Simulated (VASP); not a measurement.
# LiSi15C15 (a cell with a defect) in VASP: notebook

LiSi15C15 (a cell with a defect) is run at these levels: PBE; tasks: single point.

Everything below comes from runs of VASP 6.6.1. Logs are shortened: lines on timing, memory, paths and dates and some standing lists are left out, and cuts for length are marked.

## 1. The cell of the first run

The cell holds a defect, 31 atoms: a = 6.188 Å, b = 6.188 Å, c = 10.129 Å, α = 90.00°, β = 90.00°, γ = 120.00°.

## 2. Single point, PBE

The input, INCAR:

```
SYSTEM = LiSi15C15
PREC = Accurate ; ENCUT = 650
EDIFF = 1E-6 ; ISMEAR = 0
SIGMA = 0.01 ; LREAL = Auto
LASPH = .True. ; NELM = 120
ALGO = Normal ; ISIF = 2
LWAVE = .False. ; LCHARG = .False.
GGA = PE ; NBANDS = 82
NELECT = 122.0 ; GGA_COMPAT = .False.
```

The input, KPOINTS:

```
Automatic mesh
0
Gamma
  1 1 1
  0.25 0.25 0.25
```

The input, POSCAR:

```
LiSi15C15
1.0
    6.1879230256      0.0000000581      0.0000000000
   -3.0939615631      5.3588985078      0.0000000000
    0.0000000000      0.0000000000     10.1287833594
Si Li C
15 1 15
Direct
    0.3333333350      0.1666666700      0.9378448600
    0.0000000000      0.0000000000      0.6879001300
    0.0000000000      0.0000000000      0.1879001300
    0.3333333350      0.6666666700      0.9378448600
    0.1666666650      0.8333333300      0.4378448600
    0.0000000000      0.5000000000      0.6879001300
    0.0000000000      0.5000000000      0.1879001300
    0.8333333350      0.1666666700      0.9378448600
    0.6666666650      0.3333333300      0.4378448600
    0.5000000000      0.0000000000      0.6879001300
    0.5000000000      0.0000000000      0.1879001300
    0.8333333350      0.6666666700      0.9378448600
    0.6666666650      0.8333333300      0.4378448600
    0.5000000000      0.5000000000      0.6879001300
    0.5000000000      0.5000000000      0.1879001300
    0.1666666650      0.3333333300      0.4378448600
    0.3333333350      0.1666666700      0.7498071200
    0.1666666650      0.3333333300      0.2498071200
    0.0000000000      0.0000000000      0.0004468900
    0.3333333350      0.6666666700      0.7498071200
    0.1666666650      0.8333333300      0.2498071200
    0.0000000000      0.5000000000      0.5004468900
    0.0000000000      0.5000000000      0.0004468900
    0.8333333350      0.1666666700      0.7498071200
    0.6666666650      0.3333333300      0.2498071200
    0.5000000000      0.0000000000      0.5004468900
    0.5000000000      0.0000000000      0.0004468900
    0.8333333350      0.6666666700      0.7498071200
    0.6666666650      0.8333333300      0.2498071200
    0.5000000000      0.5000000000      0.5004468900
    0.5000000000      0.5000000000      0.0004468900
```

Potentials or basis: VASP PAW PBE potentials, release 64 (Si, Li_sv, C).

Started as:

```bash
cat potpaw_PBE.64/Si/POTCAR potpaw_PBE.64/Li_sv/POTCAR potpaw_PBE.64/C/POTCAR > POTCAR
mpirun -np 1 vasp_std > vasp.out
```

OUTCAR:

```text
SYSTEM = LiSi15C15
   PREC = Accurate
   ENCUT = 650
   EDIFF = 1E-6
   ISMEAR = 0
   LREAL = Auto
   LASPH = .True.
   NELM = 120
   ISIF = 2
   GGA = PE
   NELECT = 122.0

 ion  position               nearest neighbor table
   1  0.333  0.167  0.938-  31 1.90  27 1.90  19 1.90  17 1.90   8 3.09   8 3.09   4 3.09   4 3.09
                            12 3.09  12 3.09  14 3.10  10 3.10   2 3.10  15 3.10  11 3.10   3 3.10
   2  0.000  0.000  0.688-  28 1.89  24 1.89  17 1.89  10 3.09  10 3.09   6 3.09   6 3.09  14 3.09
                            14 3.09  12 3.10   8 3.10   1 3.10   5 3.10  13 3.10
   3  0.000  0.000  0.188-  18 1.89  21 1.89  29 1.89  19 1.90  11 3.09  11 3.09   7 3.09   7 3.09
                            15 3.09  15 3.09   5 3.10  13 3.10  12 3.10   8 3.10   1 3.10
   4  0.333  0.667  0.938-  27 1.90  31 1.90  23 1.90  20 1.90  12 3.09  12 3.09   1 3.09   1 3.09
                             8 3.09   8 3.09  10 3.10  14 3.10   6 3.10  11 3.10  15 3.10   7 3.10
   5  0.167  0.833  0.438-  22 1.90  26 1.90  21 1.90  13 3.09  13 3.09   9 3.09   9 3.09   7 3.10
                             3 3.10  11 3.10   6 3.10   2 3.10  10 3.10
   6  0.000  0.500  0.688-  24 1.89  28 1.89  20 1.89  22 1.90  14 3.09  14 3.09   2 3.09   2 3.09
                            10 3.09  10 3.09   8 3.10  12 3.10   4 3.10   5 3.10   9 3.10
   7  0.000  0.500  0.188-  21 1.89  18 1.89  25 1.89  23 1.90  15 3.09  15 3.09   3 3.09   3 3.09
                            11 3.09  11 3.09   5 3.10   9 3.10   8 3.10  12 3.10   4 3.10
   8  0.833  0.167  0.938-  23 1.90  19 1.90  27 1.90  24 1.90   1 3.09   1 3.09  12 3.09  12 3.09
                             4 3.09   4 3.09   6 3.10   2 3.10  10 3.10   7 3.10   3 3.10  11 3.10
   9  0.667  0.333  0.438-  26 1.90  30 1.90  22 1.90  25 1.90  13 3.09  13 3.09   5 3.09   5 3.09
                            11 3.10  15 3.10   7 3.10  10 3.10  14 3.10   6 3.10
  10  0.500  0.000  0.688-  20 1.89  17 1.89  24 1.89  26 1.90   2 3.09   2 3.09  14 3.09  14 3.09
                             6 3.09   6 3.09   4 3.10   1 3.10   8 3.10   9 3.10  13 3.10   5 3.10
  11  0.500  0.000  0.188-  25 1.89  29 1.89  21 1.89  27 1.90   3 3.09   3 3.09  15 3.09  15 3.09
                             7 3.09   7 3.09   9 3.10  13 3.10   5 3.10   4 3.10   1 3.10   8 3.10
  12  0.833  0.667  0.938-  19 1.90  23 1.90  31 1.90  28 1.90   4 3.09   4 3.09   8 3.09   8 3.09
                             1 3.09   1 3.09   2 3.10   6 3.10  14 3.10   3 3.10   7 3.10  15 3.10
  13  0.667  0.833  0.438-  30 1.90  26 1.90  29 1.90   5 3.09   5 3.09   9 3.09   9 3.09  15 3.10
                            11 3.10   3 3.10  14 3.10  10 3.10   2 3.10
  14  0.500  0.500  0.688-  17 1.89  20 1.89  28 1.89  30 1.90   6 3.09   6 3.09  10 3.09  10 3.09
                             2 3.09   2 3.09   1 3.10   4 3.10  12 3.10  13 3.10   9 3.10
  15  0.500  0.500  0.188-  29 1.89  25 1.89  18 1.89  31 1.90   7 3.09   7 3.09  11 3.09  11 3.09
                             3 3.09   3 3.09  13 3.10   9 3.10   1 3.10   4 3.10  12 3.10
  16  0.167  0.333  0.438-  22 1.90  30 1.90  18 1.90
  17  0.333  0.167  0.750-  14 1.89  10 1.89   2 1.89   1 1.90
  18  0.167  0.333  0.250-   3 1.89   7 1.89  15 1.89  16 1.90
  19  0.000  0.000  0.000-  12 1.90   8 1.90   1 1.90   3 1.90
  20  0.333  0.667  0.750-  10 1.89  14 1.89   6 1.89   4 1.90
  21  0.167  0.833  0.250-   7 1.89   3 1.89  11 1.89   5 1.90
  22  0.000  0.500  0.500-   5 1.90  16 1.90   9 1.90   6 1.90
  23  0.000  0.500  0.000-   8 1.90  12 1.90   4 1.90   7 1.90
  24  0.833  0.167  0.750-   6 1.89   2 1.89  10 1.89   8 1.90
  25  0.667  0.333  0.250-  11 1.89  15 1.89   7 1.89   9 1.90
  26  0.500  0.000  0.500-   9 1.90  13 1.90   5 1.90  10 1.90
  27  0.500  0.000  0.000-   4 1.90   1 1.90   8 1.90  11 1.90
  28  0.833  0.667  0.750-   2 1.89   6 1.89  14 1.89  12 1.90
  29  0.667  0.833  0.250-  15 1.89  11 1.89   3 1.89  13 1.90
  30  0.500  0.500  0.500-  13 1.90   9 1.90  16 1.90  14 1.90
  31  0.500  0.500  0.000-   1 1.90   4 1.90  12 1.90  15 1.90

  LATTYP: Found a hexagonal cell.
 ALAT       =     6.1879230256
 C/A-ratio  =     1.6368631797

  Lattice vectors:

 A1 = (   6.1879230256,   0.0000000581,   0.0000000000)
 A2 = (  -3.0939615631,   5.3588985078,   0.0000000000)
 A3 = (   0.0000000000,   0.0000000000,  10.1287833594)

Analysis of symmetry for initial positions (statically):
=====================================================================
 Subroutine PRICEL returns:
 Original cell was already a primitive cell.

 Routine SETGRP: Setting up the symmetry group for a
 hexagonal supercell.

 Subroutine GETGRP returns: Found  2 space group operations
 (whereof  2 operations were pure point group operations)
 out of a pool of 24 trial point group operations.

The static configuration has the point symmetry C_1h.

Analysis of symmetry for dynamics (positions and initial velocities):
=====================================================================
 Subroutine PRICEL returns:
 Original cell was already a primitive cell.

 Routine SETGRP: Setting up the symmetry group for a
 hexagonal supercell.

 Subroutine GETGRP returns: Found  2 space group operations
 (whereof  2 operations were pure point group operations)
 out of a pool of 24 trial point group operations.

The dynamic configuration has the point symmetry C_1h.

 Subroutine INISYM returns: Found  2 space group operations
 (whereof  2 operations are pure point group operations),
 and found     1 'primitive' translations

----------------------------------------------------------------------------------------

                                     Primitive cell
[... 81 lines left out ...]

Automatic generation of k-mesh.
 Grid dimensions read from file:
 generate k-points for:    1    1    1

 Generating k-lattice:

  Cartesian coordinates                     Fractional coordinates (reciprocal lattice)
     0.161605112  0.093302757  0.000000000     1.000000000  0.000000000  0.000000000
    -0.000000002  0.186605511  0.000000000     0.000000000  1.000000000  0.000000000
     0.000000000  0.000000000  0.098728541     0.000000000  0.000000000  1.000000000

  Length of vectors
     0.186605511  0.186605511  0.098728541

  Shift w.r.t. Gamma in fractional coordinates (k-lattice)
     0.250000000  0.250000000  0.250000000

 Subroutine IBZKPT returns following result:
 ===========================================

 Found      3 irreducible k-points:

 Following reciprocal coordinates:
            Coordinates               Weight
  0.250000  0.250000  0.250000      4.000000
  0.500000  0.250000  0.250000      4.000000
 -0.250000 -0.250000  0.250000      4.000000
   k-points           NKPTS =      3   k-points in BZ     NKDIM =      3   number of bands    NBANDS=     82
   number of dos      NEDOS =    301   number of ions     NIONS =     31
   total plane-waves  NPLWV = 244944
   dimension x,y,z NGX =    54 NGY =   54 NGZ =   84
   dimension x,y,z NGXF=   108 NGYF=  108 NGZF=  168
   ions per type =              15   1  15
   NGX,Y,Z   is equivalent  to a cutoff of  14.51, 14.51, 13.79 a.u.
   NGXF,Y,Z  is equivalent  to a cutoff of  29.02, 29.02, 27.57 a.u.
 SYSTEM =  LiSi15C15
   PREC   = accura    normal or accurate (medium, high low for compatibility)
   ISTART =      0    job   : 0-new  1-cont  2-samecut
   ICHARG =      2    charge: 1-file 2-atom 10-const
   ISPIN  =      1    spin polarized calculation?
   LNONCOLLINEAR =      F non collinear calculations
   LSORBIT =      F    spin-orbit coupling
   LASPH  =      T    aspherical Exc in radial PAW
   ENCUT  =  650.0 eV  47.77 Ry    6.91 a.u.  12.86 12.86 21.06*2*pi/ulx,y,z
   NELM   =    120;   NELMIN=  2; NELMDL= -5     # of ELM steps
   EDIFF  = 0.1E-05   stopping-criterion for ELM
   LREAL  =      T    real-space projection
   EDIFFG = 0.1E-04   stopping-criterion for IOM
   NSW    =      0    number of steps for IOM
   IBRION =     -1    ionic relax: 0-MD 1-quasi-New 2-CG
   NFREE  =      0    steps in history (QN), initial steepest desc. (CG)
   ISIF   =      2    stress and relaxation
   ISYM   =      2    0-nonsym 1-usesym 2-fastsym
   POTIM  = 0.5000    time-step for ionic-motion
   TEBEG  =    0.0;   TEEND  =   0.0 temperature during run
   PSTRESS=    0.0 pullay stress
   NELECT =     122.0000    total number of electrons
   NUPDOWN=      -1.0000    fix difference up-down
   EMIN   =  10.00;   EMAX   =-10.00  energy-range for DOS
   EFERMI =   0.00;   METHOD = LEGACY
   ISMEAR =     0;   SIGMA  =   0.01  broadening in eV -4-tet -1-fermi 0-gaus
   EFERMI_NEDOS =   21; number of points for ismear=-14 and -15
   IALGO  =     38    algorithm
   IMIX   =      4    mixing-type and parameters
     AMIX     =   0.40;   BMIX     =  1.00
     AMIX_MAG =   1.60;   BMIX_MAG =  1.00
  volume/ion in A,a.u.               =      10.83        73.12
  Fermi-wavevector in a.u.,A,eV,Ry     =   1.168070  2.207332 18.563619  1.364388
  Thomas-Fermi vector in A             =   2.304562
   LORBIT       =      0    0 simple, 1 ext, 2 COOP (PROOUT), +10 PAW based schemes
   GGA     = PE    functional components
   LHFCALC =     F    Hartree Fock is set to
   AEXX    =    0.0000 exact exchange contribution
   IVDW    =     0    specifies the selected vdW correction
   LEPSILON=     F    determine dielectric tensor
   LRPA    =     F    only Hartree local field effects (RPA)
 non-spin polarized calculation
 Gauss-broadening in eV      SIGMA  =   0.01
  energy-cutoff  :      650.00
  volume of cell :      335.88
 maximum number of plane-waves:     12636
 NGX is ok and might be reduce to    54
   NGX = 25   NGY = 25   NGZ = 43

 number of electron     122.0000011 magnetization

 Free energy of the ion-electron system (eV)
  ---------------------------------------------------
  ext. energy  EPLUGINS =         0.00000000
  ---------------------------------------------------
  free energy    TOTEN  =      -234.35521254 eV

  energy without entropy =     -234.35150055  energy(sigma->0) =     -234.35335655

 E-fermi :   7.1095     XC(G=0): -11.0497

 val. band max:        7.1083127181   @ k =   0.2500   0.2500   0.2500
 cond. band min:       7.1106093657   @ k =   0.5000   0.2500   0.2500
 fundamental gap:      0.0022966477
 Fermi energy:         7.1094610419

 k-point     1 :       0.2500    0.2500    0.2500
  band No.  band energies     occupation
      1     -36.4067      2.00000
      2      -6.9628      2.00000
      3      -6.2979      2.00000
      4      -5.9996      2.00000
      5      -5.9021      2.00000
      6      -5.4438      2.00000
[... 217 lines left out ...]
     72      12.7339      0.00000
     73      12.9669      0.00000
 [bands above 73 left out]

------------------------ aborting loop because EDIFF is reached ----------------------------------------

  FORCE on cell =-STRESS in cart. coord.  units (eV):
  Direction    XX          YY          ZZ          XY          YZ          ZX
  --------------------------------------------------------------------------------------
  -------------------------------------------------------------------------------------
  Total      -15.0122037    -16.0039848    -11.2640755      0.0000000     -1.2352756      0.0000000
  in kB      -71.6105999    -76.3415535    -53.7314320      0.0000000     -5.8924613      0.0000001
  external PRESSURE =     -67.2278618 kB  Pullay stress =       0.0000000 kB

 VOLUME and BASIS-vectors are now :
 -----------------------------------------------------------------------------
  energy-cutoff  :      650.00
  volume of cell :      335.88
      direct lattice vectors                 reciprocal lattice vectors
     6.187923026  0.000000058  0.000000000     0.161605112  0.093302757  0.000000000
    -3.093961563  5.358898508  0.000000000    -0.000000002  0.186605511  0.000000000
     0.000000000  0.000000000 10.128783359     0.000000000  0.000000000  0.098728541

 POSITION                                       TOTAL-FORCE (eV/Angst)
 -----------------------------------------------------------------------------------
      1.54698      0.89315      9.49923        -0.120307     -0.148017      0.261712
      0.00000      0.00000      6.96759         0.000000     -0.263186      0.453257
      0.00000      0.00000      1.90320        -0.000000      0.269122      0.338392
     -0.00000      3.57260      9.49923        -0.000000      0.097841     -0.101814
     -1.54698      4.46575      4.43484         0.833137     -1.511593     -0.143945
     -1.54698      2.67945      6.96759         0.599248     -0.189740     -0.691345
[... 23 lines left out ...]
      1.54698      2.67945      5.06892         2.270340      1.427615      0.614550
      1.54698      2.67945      0.00453        -0.085399      0.035328     -0.290153
 -----------------------------------------------------------------------------------
    total drift:                               -0.000003      0.003144     -0.063818

  FREE ENERGIE OF THE ION-ELECTRON SYSTEM (eV)
  ---------------------------------------------------
  free  energy   TOTEN  =      -234.3552125443 eV

  energy  without entropy=     -234.3515005527  energy(sigma->0) =     -234.35335655
```

Wall time 8.4 min (1 thread of Intel Xeon 6975P-C (Granite Rapids), shared host); peak memory 0.54 GiB.

What came out:

- Free energy: -234.3552 eV
- Largest force: 2.751 eV/Å

Forces in eV/Å, atoms in the order of the input:
```
Si  -0.120 -0.148  0.262
Si   0.000 -0.263  0.453
Si   0.000  0.269  0.338
Si   0.000  0.098 -0.102
Si   0.833 -1.512 -0.144
Si   0.599 -0.190 -0.691
Si  -0.032 -0.429  0.881
Si   0.120 -0.148  0.262
Si   0.000  0.233 -0.314
Si   0.000 -0.191 -0.153
Si   0.000  0.603  0.013
Si   0.000  0.147  0.265
Si  -0.833 -1.512 -0.144
Si  -0.599 -0.190 -0.691
Si   0.032 -0.429  0.881
Li   0.000 -0.968  0.794
C    0.029 -0.001 -0.476
C    0.000  0.298 -2.585
C    0.000  0.122 -0.089
C    0.000  0.053  0.247
C   -0.427  0.272  0.315
C   -2.270  1.428  0.615
C    0.085  0.035 -0.290
C   -0.029 -0.001 -0.476
C    0.000  0.043 -0.126
C    0.000  0.636  0.464
C    0.000 -0.091  0.019
C    0.000  0.100 -0.165
C    0.427  0.272  0.315
C    2.270  1.428  0.615
C   -0.085  0.035 -0.290
```

Caveat: the k points lie up to 0.59 Å⁻¹ apart; the cell carries a net charge on a neutralising background, which shifts energy and pressure; the cell is charged against a uniform background, so pressure and absolute levels hang on convention.

## 3. Single point, PBE, collinear spin

The input, INCAR:

```
ALGO = Normal
EDIFF = 1E-6
ENCUT = 650
GGA = PE
GGA_COMPAT = F
ISIF = 2
ISMEAR = 0
ISPIN = 2
LASPH = T
LCHARG = F
LORBIT = 11
LREAL = Auto
LWAVE = F
MAGMOM = 0.01 0.08 0 0 0.01 0 0 0 0 0 0.01 0.01 0.08 0 0 0 0.02 0.01 0 0 0.01 -0.01 0 0.01 0 0.02 0.01 0.02 0.02 0.01 0
NBANDS = 86
NELECT = 125.0
NELM = 200
NUPDOWN = 1.0
PREC = Accurate
SIGMA = 0.01
```

KPOINTS is that of step 2.

The input, POSCAR:

```
LiSi15C15
1.0
    6.1879230300      0.0000000600      0.0000000000
   -3.0939615600      5.3588985100      0.0000000000
    0.0000000000      0.0000000000     10.1287833600
Si Li C
15 1 15
Direct
    0.3333333300      0.1666666700      0.9378448600
    0.0000000000      0.0000000000      0.6879001300
    0.0000000000      0.0000000000      0.1879001300
    0.3333333300      0.6666666700      0.9378448600
    0.1666666700      0.8333333300      0.4378448600
    0.0000000000      0.5000000000      0.6879001300
    0.0000000000      0.5000000000      0.1879001300
    0.8333333300      0.1666666700      0.9378448600
    0.6666666700      0.3333333300      0.4378448600
    0.5000000000      0.0000000000      0.6879001300
    0.5000000000      0.0000000000      0.1879001300
    0.8333333300      0.6666666700      0.9378448600
    0.6666666700      0.8333333300      0.4378448600
    0.5000000000      0.5000000000      0.6879001300
    0.5000000000      0.5000000000      0.1879001300
    0.1666666700      0.3333333300      0.4378448600
    0.3333333300      0.1666666700      0.7498071200
    0.1666666700      0.3333333300      0.2498071200
    0.0000000000      0.0000000000      0.0004468900
    0.3333333300      0.6666666700      0.7498071200
    0.1666666700      0.8333333300      0.2498071200
    0.0000000000      0.5000000000      0.5004468900
    0.0000000000      0.5000000000      0.0004468900
    0.8333333300      0.1666666700      0.7498071200
    0.6666666700      0.3333333300      0.2498071200
    0.5000000000      0.0000000000      0.5004468900
    0.5000000000      0.0000000000      0.0004468900
    0.8333333300      0.6666666700      0.7498071200
    0.6666666700      0.8333333300      0.2498071200
    0.5000000000      0.5000000000      0.5004468900
    0.5000000000      0.5000000000      0.0004468900
```

Potentials or basis: VASP PAW PBE potentials, release 64 (Si, Li_sv, C).

Started as:

```bash
cat potpaw_PBE.64/Si/POTCAR potpaw_PBE.64/Li_sv/POTCAR potpaw_PBE.64/C/POTCAR > POTCAR
mpirun -np 1 vasp_std > vasp.out
```

Wall time 25 min (1 thread of Intel Xeon 6975P-C (Granite Rapids), shared host); peak memory 0.86 GiB.

It converged, with:

```
Free energy                                           : -210.0760 eV
Largest force                                         : 2.258 eV/Å
Net moment                                            : 1.00 μB per cell
Site moments                                          : Si +0.01, +0.10, +0.00, +0.09, -0.00 (each value once); Li +0.00; C +0.01, -0.00, +0.00, +0.02 (each value once) μB
Valence electrons inside the program's atomic spheres : Si 1.69, 1.67, 1.70, 1.66, 1.68 (each value once); Li 2.19; C 2.53, 2.48, 2.54, 2.47, 2.52 (each value once)
```

Forces on the atoms (eV/Å):
```
Si  -0.131  0.017 -0.183
Si   0.000 -0.279 -1.580
Si   0.000  1.658  0.850
Si   0.000 -0.086 -0.252
Si  -0.102 -1.582  0.929
Si  -0.019  0.125 -2.255
Si   1.290 -0.893  1.050
Si   0.131  0.017 -0.183
Si   0.000  1.296  0.982
Si   0.000 -0.043 -0.843
Si   0.000  0.067  0.370
Si   0.000  0.134 -0.626
Si   0.102 -1.582  0.929
Si   0.019  0.125 -2.255
Si  -1.290 -0.893  1.050
Li   0.000 -0.744  0.276
C    0.198  0.017  0.756
C    0.000 -0.359 -2.182
C    0.000 -0.373 -0.193
C    0.000  0.132  0.864
C   -0.039  0.115 -0.468
C   -1.516  1.096  1.027
C   -0.290  0.196 -0.203
C   -0.198  0.017  0.756
C    0.000 -0.033 -0.501
C    0.000  0.414  0.199
C    0.000  0.012  0.101
C    0.000  0.022  1.225
C    0.039  0.115 -0.468
C    1.516  1.096  1.027
C    0.290  0.196 -0.203
```

Caveat: the k points lie up to 0.59 Å⁻¹ apart; the cell carries a net charge on a neutralising background, which shifts energy and pressure; the cell is charged against a uniform background, so pressure and absolute levels hang on convention; the total moment is fixed, so each spin has its own Fermi level and the state may be an excited one.
